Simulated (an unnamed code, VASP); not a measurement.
# Cross-check of BiBrO between VASP and the unnamed code

One calculation is typed for both programs; each brings its own data sets. How far apart do they land? The cell is taken from a series of runs on this material, whose earlier steps may have relaxed, scaled, displaced or heated it; both programs get it as it stands.

Program: the unnamed code. Level of theory: plane waves, with VASP 6.6.1 beside it; PBEsol. Results are calculated unless marked as measured.

### 1. Starting point

Symmetry: P4/nmm, No. 129, tetragonal system. Conventional cell: a = 3.916 Å, b = 3.916 Å, c = 8.077 Å, α = 90.00°, β = 90.00°, γ = 90.00°. Bi has 4 O at 2.32 Å and 4 Br at 3.18 Å nearest. Nearest to Br lie 4 Bi at 3.18 Å. Nearest to O lie 4 Bi at 2.32 Å. Farther neighbours and most contacts between anions are not listed.

Structure file:

```cif
data_structure
_symmetry_space_group_name_H-M 'P 1'
_symmetry_Int_Tables_number 1
_cell_length_a 5.5381
_cell_length_b 5.5381
_cell_length_c 8.0770
_cell_angle_alpha 90.000
_cell_angle_beta 90.000
_cell_angle_gamma 90.000
_cell_volume 247.72
loop_
_atom_site_label
_atom_site_type_symbol
_atom_site_fract_x
_atom_site_fract_y
_atom_site_fract_z
_atom_site_occupancy
Bi1 Bi 0.25000 0.75000 0.84600 1
Bi2 Bi 0.75000 0.25000 0.84600 1
Bi3 Bi 0.25000 0.25000 0.15400 1
Bi4 Bi 0.75000 0.75000 0.15400 1
Br5 Br 0.25000 0.75000 0.34700 1
Br6 Br 0.75000 0.25000 0.34700 1
Br7 Br 0.25000 0.25000 0.65300 1
Br8 Br 0.75000 0.75000 0.65300 1
O9 O 0.00000 0.00000 0.00000 1
O10 O 0.50000 0.50000 0.00000 1
O11 O 0.50000 0.00000 0.00000 1
O12 O 0.00000 0.50000 0.00000 1
```

### 2. VASP: single point, PBEsol

A single point takes one fixed geometry, so differences don't come from the geometry; what else differs is listed under the comparison.

Lines of VASP's logs that name or quote its potential files are left out.

Contents of INCAR:

```
PREC     = Accurate       # precision mode
ENCUT    = 520            # plane-wave cutoff, eV
EDIFF    = 1E-6           # SCF threshold, eV
ISMEAR   = -1             # smearing method
SIGMA    = 0.02           # smearing width, eV
LREAL    = F              # projectors in reciprocal space
LASPH    = T              # aspherical terms in the spheres
NELM     = 60             # most SCF steps
ALGO     = Normal         # electronic algorithm
ISIF     = 2              # what is computed and relaxed
LWAVE    = F              # write WAVECAR
LCHARG   = F              # write CHGCAR
GGA      = PS             # functional
NBANDS   = 68             # bands
```

Contents of POSCAR:

```
BiBrO
1.0
    3.9160000000      3.9160000000      0.0000000000
    3.9160000000     -3.9160000000      0.0000000000
    0.0000000000      0.0000000000     -8.0770000000
Bi Br O
4 4 4
Direct
    0.2500000000      0.7500000000      0.8460000000
    0.7500000000      0.2500000000      0.8460000000
    0.2500000000      0.2500000000      0.1540000000
    0.7500000000      0.7500000000      0.1540000000
    0.2500000000      0.7500000000      0.3470000000
    0.7500000000      0.2500000000      0.3470000000
    0.2500000000      0.2500000000      0.6530000000
    0.7500000000      0.7500000000      0.6530000000
    0.0000000000      0.0000000000      0.0000000000
    0.5000000000      0.5000000000      0.0000000000
    0.5000000000      0.0000000000      0.0000000000
    0.0000000000      0.5000000000      0.0000000000
```

Contents of KPOINTS:

```
regular mesh
0
Gamma
  4 4 4
```

PAW data sets: Bi_d, Br and O (PBE family, release 64).

Run with:

```sh
mpirun -np 1 vasp_std > vasp.out
```

Numbers of over 12 decimals in the logs are rounded to 6 here.

What it wrote:

```text
[banner, memory and clock lines left out]
POSCAR found type information on POSCAR BiBrO
 POSCAR found :  3 types and      12 ions
|                                                                             |
|                                                                             |
|     You enforced a specific xc type in the INCAR file but a different       |
|     [... a line on the potential file left out ...]
|     I HOPE YOU KNOW WHAT YOU ARE DOING!                                     |
|                                                                             |

 LDA part: xc-table for (Slater+PW92), standard interpolation
 POSCAR, INCAR and KPOINTS ok, starting setup
 FFT: planning ... GRIDC
 FFT: planning ... GRID_SOFT
 FFT: planning ... GRID
 WAVECAR not read
 entering main loop
N       E                     dE             d eps       ncg     rms          rms(c)
DAV:   1     0.142066868308E+04    0.14207E+04   -0.52857E+04  2448   0.184E+03
DAV:   2     0.194933153799E+03   -0.12257E+04   -0.11845E+04  2512   0.501E+02
DAV:   3    -0.481250305276E+02   -0.24306E+03   -0.22928E+03  2940   0.224E+02
DAV:   4    -0.664642753491E+02   -0.18339E+02   -0.17947E+02  2840   0.608E+01
DAV:   5    -0.672319808027E+02   -0.76771E+00   -0.76242E+00  3132   0.127E+01    0.165E+01
DAV:   6    -0.597228340373E+02    0.75091E+01   -0.26621E+01  3480   0.419E+01    0.685E+00
DAV:   7    -0.596291054243E+02    0.93729E-01   -0.57363E+00  2620   0.101E+01    0.455E+00
DAV:   8    -0.596087073046E+02    0.20398E-01   -0.13214E+00  3008   0.451E+00    0.174E+00
DAV:   9    -0.595751466863E+02    0.33561E-01   -0.99362E-02  3208   0.230E+00    0.625E-01
DAV:  10    -0.595757567832E+02   -0.61010E-03   -0.30106E-02  2792   0.105E+00    0.126E-01
DAV:  11    -0.595760283135E+02   -0.27153E-03   -0.27911E-03  3248   0.235E-01    0.753E-02
DAV:  12    -0.595760967189E+02   -0.68405E-04   -0.72331E-04  3184   0.113E-01    0.430E-02
DAV:  13    -0.595760717547E+02    0.24964E-04   -0.84648E-05  3088   0.607E-02    0.863E-03
DAV:  14    -0.595760736626E+02   -0.19079E-05   -0.15912E-05  2324   0.160E-02    0.462E-03
DAV:  15    -0.595760731843E+02    0.47840E-06   -0.10139E-06  1424   0.745E-03
   1 F= -.59576073E+02 E0= -.59576073E+02  d E =-.203398E-11
```

OUTCAR, selected parts (step 2):

```text
 ion  position               nearest neighbor table
   1  0.250  0.750  0.846-   9 2.32  10 2.32  11 2.32  12 2.32   7 3.18   8 3.18   7 3.18   8 3.18
                             3 3.72   3 3.72   4 3.72   4 3.72   2 3.92   2 3.92   2 3.92   2 3.92
   2  0.750  0.250  0.846-   9 2.32  10 2.32  11 2.32  12 2.32   7 3.18   8 3.18   8 3.18   7 3.18
                             4 3.72   3 3.72   3 3.72   4 3.72   1 3.92   1 3.92   1 3.92   1 3.92
   3  0.250  0.250  0.154-   9 2.32  10 2.32  11 2.32  12 2.32   5 3.18   6 3.18   5 3.18   6 3.18
                             1 3.72   1 3.72   2 3.72   2 3.72   4 3.92   4 3.92   4 3.92   4 3.92
   4  0.750  0.750  0.154-   9 2.32  10 2.32  11 2.32  12 2.32   5 3.18   6 3.18   6 3.18   5 3.18
                             2 3.72   1 3.72   1 3.72   2 3.72   3 3.92   3 3.92   3 3.92   3 3.92
   5  0.250  0.750  0.347-   3 3.18   4 3.18   3 3.18   4 3.18
   6  0.750  0.250  0.347-   3 3.18   4 3.18   4 3.18   3 3.18
   7  0.250  0.250  0.653-   1 3.18   2 3.18   1 3.18   2 3.18
   8  0.750  0.750  0.653-   1 3.18   2 3.18   2 3.18   1 3.18
   9  0.000  0.000  0.000-   1 2.32   2 2.32   3 2.32   4 2.32
  10  0.500  0.500  0.000-   1 2.32   2 2.32   3 2.32   4 2.32
  11  0.500  0.000  0.000-   1 2.32   2 2.32   3 2.32   4 2.32
  12  0.000  0.500  0.000-   1 2.32   2 2.32   3 2.32   4 2.32

   2 primitive cells build up your supercell.

   2 primitive cells build up your supercell.

----------------------------------------------------------------------------------------

  volume of cell :     123.8612

  direct lattice vectors                    reciprocal lattice vectors
     0.000000000  3.916000000  0.000000000     0.000000000  0.255362615  0.000000000
     3.916000000  0.000000000  0.000000000     0.255362615  0.000000000  0.000000000
     0.000000000  0.000000000 -8.077000000     0.000000000  0.000000000 -0.123808345

[...]
1     -17.9974      2.00000
      2     -17.9768      2.00000
      3     -17.9768      2.00000
      4     -17.8335      2.00000
      5     -17.8143      2.00000
      6     -17.8135      2.00000
      7     -17.7879      2.00000
      8     -17.7879      2.00000
      9     -17.7848      2.00000
     10     -17.7831      2.00000
     11     -17.7764      2.00000
     12     -17.7717      2.00000
     13     -17.7717      2.00000
     14     -17.7613      2.00000
     15     -17.7414      2.00000
     16     -17.7414      2.00000
     17     -17.7386      2.00000
     18     -17.7386      2.00000
     19     -17.7318      2.00000
     20     -17.7255      2.00000
     21     -14.0917      2.00000
     22     -12.9430      2.00000
     23     -12.9430      2.00000
     24     -12.2336      2.00000
     25      -9.4725      2.00000
     26      -9.0460      2.00000
     27      -8.9751      2.00000
     28      -8.9751      2.00000
     29      -5.6414      2.00000
     30      -5.6284      2.00000
     31      -5.6284      2.00000
     32      -4.0160      2.00000
     33      -0.6053      2.00000
     34      -0.6014      2.00000
     35      -0.6014      2.00000
     36      -0.2638      2.00000
     37       0.8961      2.00000
     38       0.8961      2.00000
     39       1.2797      2.00000
     40       1.5112      2.00000
     41       1.6911      2.00000
     42       1.8383      2.00000
     43       2.1795      2.00000
     44       2.1795      2.00000
     45       2.2938      2.00000
     46       2.2938      2.00000
     47       3.0217      2.00000
     48       3.0527      2.00000
     49       3.0527      2.00000
     50       3.0710      2.00000
     51       3.2229      2.00000
     52       3.6161      2.00000
     53       3.6243      2.00000
     54       3.6243      2.00000
     55       3.7012      2.00000
[...]
67      10.1195      0.00000
     68      10.1195      0.00000

 k-point    17 :       0.5000    0.2500    0.5000
  band No.  band energies     occupation
      1     -17.9826      2.00000
      2     -17.9826      2.00000
      3     -17.9089      2.00000
      4     -17.9089      2.00000
      5     -17.8031      2.00000
      6     -17.8031      2.00000
      7     -17.8007      2.00000
      8     -17.8007      2.00000
      9     -17.7866      2.00000
     10     -17.7866      2.00000
     11     -17.7818      2.00000
     12     -17.7818      2.00000
     13     -17.7596      2.00000
     14     -17.7596      2.00000
     15     -17.7447      2.00000
     16     -17.7447      2.00000
     17     -17.7338      2.00000
     18     -17.7338      2.00000
     19     -17.7316      2.00000
     20     -17.7316      2.00000
     21     -13.5609      2.00000
     22     -13.5609      2.00000
     23     -12.6025      2.00000
     24     -12.6025      2.00000
     25      -9.2071      2.00000
     26      -9.2071      2.00000
     27      -8.9888      2.00000
     28      -8.9888      2.00000
     29      -5.6842      2.00000
     30      -5.6842      2.00000
     31      -4.8234      2.00000
     32      -4.8234      2.00000
     33      -0.6427      2.00000
     34      -0.6427      2.00000
     35       0.2133      2.00000
     36       0.2133      2.00000
     37       0.5482      2.00000
     38       0.5482      2.00000
     39       0.9328      2.00000
     40       0.9328      2.00000
     41       1.3129      2.00000
     42       1.3129      2.00000
     43       1.9917      2.00000
     44       1.9917      2.00000
     45       2.7417      2.00000
     46       2.7417      2.00000
     47       3.0342      2.00000
     48       3.0342      2.00000
     49       3.3587      2.00000
     50       3.3587      2.00000
     51       3.4212      2.00000
     52       3.4212      2.00000
     53       3.8958      2.00000
     54       3.8958      2.00000
[...]
67       9.8820      0.00000
     68       9.8820      0.00000

 k-point    18 :       0.5000    0.5000    0.5000
  band No.  band energies     occupation
      1     -17.9460      2.00000
      2     -17.9460      2.00000
      3     -17.9460      2.00000
      4     -17.9460      2.00000
      5     -17.8004      2.00000
      6     -17.8004      2.00000
      7     -17.8004      2.00000
      8     -17.8004      2.00000
      9     -17.7984      2.00000
     10     -17.7984      2.00000
     11     -17.7984      2.00000
     12     -17.7984      2.00000
     13     -17.7445      2.00000
     14     -17.7445      2.00000
     15     -17.7445      2.00000
     16     -17.7445      2.00000
     17     -17.7297      2.00000
     18     -17.7297      2.00000
     19     -17.7297      2.00000
     20     -17.7297      2.00000
     21     -13.1115      2.00000
     22     -13.1115      2.00000
     23     -13.1115      2.00000
     24     -13.1115      2.00000
     25      -9.0726      2.00000
     26      -9.0726      2.00000
     27      -9.0726      2.00000
     28      -9.0726      2.00000
     29      -5.2940      2.00000
     30      -5.2940      2.00000
     31      -5.2940      2.00000
     32      -5.2940      2.00000
     33       0.1354      2.00000
     34       0.1354      2.00000
     35       0.1354      2.00000
     36       0.1354      2.00000
     37       0.7513      2.00000
     38       0.7513      2.00000
     39       0.7513      2.00000
     40       0.7513      2.00000
     41       0.8646      2.00000
     42       0.8646      2.00000
     43       0.8646      2.00000
     44       0.8646      2.00000
     45       3.2435      2.00000
     46       3.2435      2.00000
     47       3.2435      2.00000
     48       3.2435      2.00000
     49       3.5654      2.00000
     50       3.5654      2.00000
     51       3.5654      2.00000
     52       3.5654      2.00000
     53       4.0337      2.00000
     54       4.0337      2.00000
[...]
67       9.3614      0.00000
     68       9.3614      0.00000

------------------------ aborting loop because EDIFF is reached ----------------------------------------

  FORCE on cell =-STRESS in cart. coord.  units (eV):
  Direction    XX          YY          ZZ          XY          YZ          ZX
  --------------------------------------------------------------------------------------
  augment   528.47535   528.47535   524.48913     0.00000     0.00000     0.00000
  -------------------------------------------------------------------------------------
  Total       -0.0344975     -0.0344975      0.4395760      0.0000000      0.0000000      0.0000000
  in kB       -0.2231173     -0.2231173      2.8430149      0.0000000      0.0000000      0.0000000
  external PRESSURE =       0.7989268 kB  Pullay stress =       0.0000000 kB

 VOLUME and BASIS-vectors are now :
 -----------------------------------------------------------------------------
  energy-cutoff  :      520.00
  volume of cell :      247.72
      direct lattice vectors                 reciprocal lattice vectors
     3.916000000  3.916000000  0.000000000     0.127681307  0.127681307  0.000000000
     3.916000000 -3.916000000  0.000000000     0.127681307 -0.127681307  0.000000000
     0.000000000  0.000000000 -8.077000000     0.000000000  0.000000000 -0.123808345

 POSITION                                       TOTAL-FORCE (eV/Angst)
 -----------------------------------------------------------------------------------
      3.91600     -1.95800     -6.83314         0.000000     -0.000000      0.206413
      3.91600      1.95800     -6.83314        -0.000000      0.000000      0.206413
      1.95800      0.00000     -1.24386         0.000000     -0.000000     -0.206413
      5.87400      0.00000     -1.24386        -0.000000      0.000000     -0.206413
      3.91600     -1.95800     -2.80272        -0.000000      0.000000      0.129675
      3.91600      1.95800     -2.80272         0.000000      0.000000      0.129675
      1.95800      0.00000     -5.27428         0.000000     -0.000000     -0.129675
      5.87400      0.00000     -5.27428        -0.000000     -0.000000     -0.129675
      0.00000      0.00000      0.00000        -0.000000     -0.000000     -0.000000
      3.91600      0.00000      0.00000        -0.000000     -0.000000     -0.000000
      1.95800      1.95800      0.00000        -0.000000     -0.000000     -0.000000
      1.95800     -1.95800      0.00000        -0.000000     -0.000000     -0.000000
 -----------------------------------------------------------------------------------
    total drift:                                0.000000     -0.000000     -0.000000

  FREE ENERGIE OF THE ION-ELECTRON SYSTEM (eV)
  ---------------------------------------------------
  free  energy   TOTEN  =       -59.5760731843 eV

  energy  without entropy=      -59.5760731843  energy(sigma->0) =      -59.57607318
```

The run ends at a pressure of 0.08 GPa, with forces up to 0.21 eV/Å.

(Continued in part 2 of 2.)

[Lines on the potential files, build, host, timing and source positions are cut from VASP's logs without a mark.]

[Logs are printed without paths, hosts, clocks, repeated set-up lines and the standing remarks that a program may print on its own settings, such as how far it seeks lower states.]

[Hosts, paths, dates, database ids (printed as entryN), source tags and the programs' standing remarks are cut or masked in the printed files.]

[VASP runs that did not converge can be left out without a line of their own.]
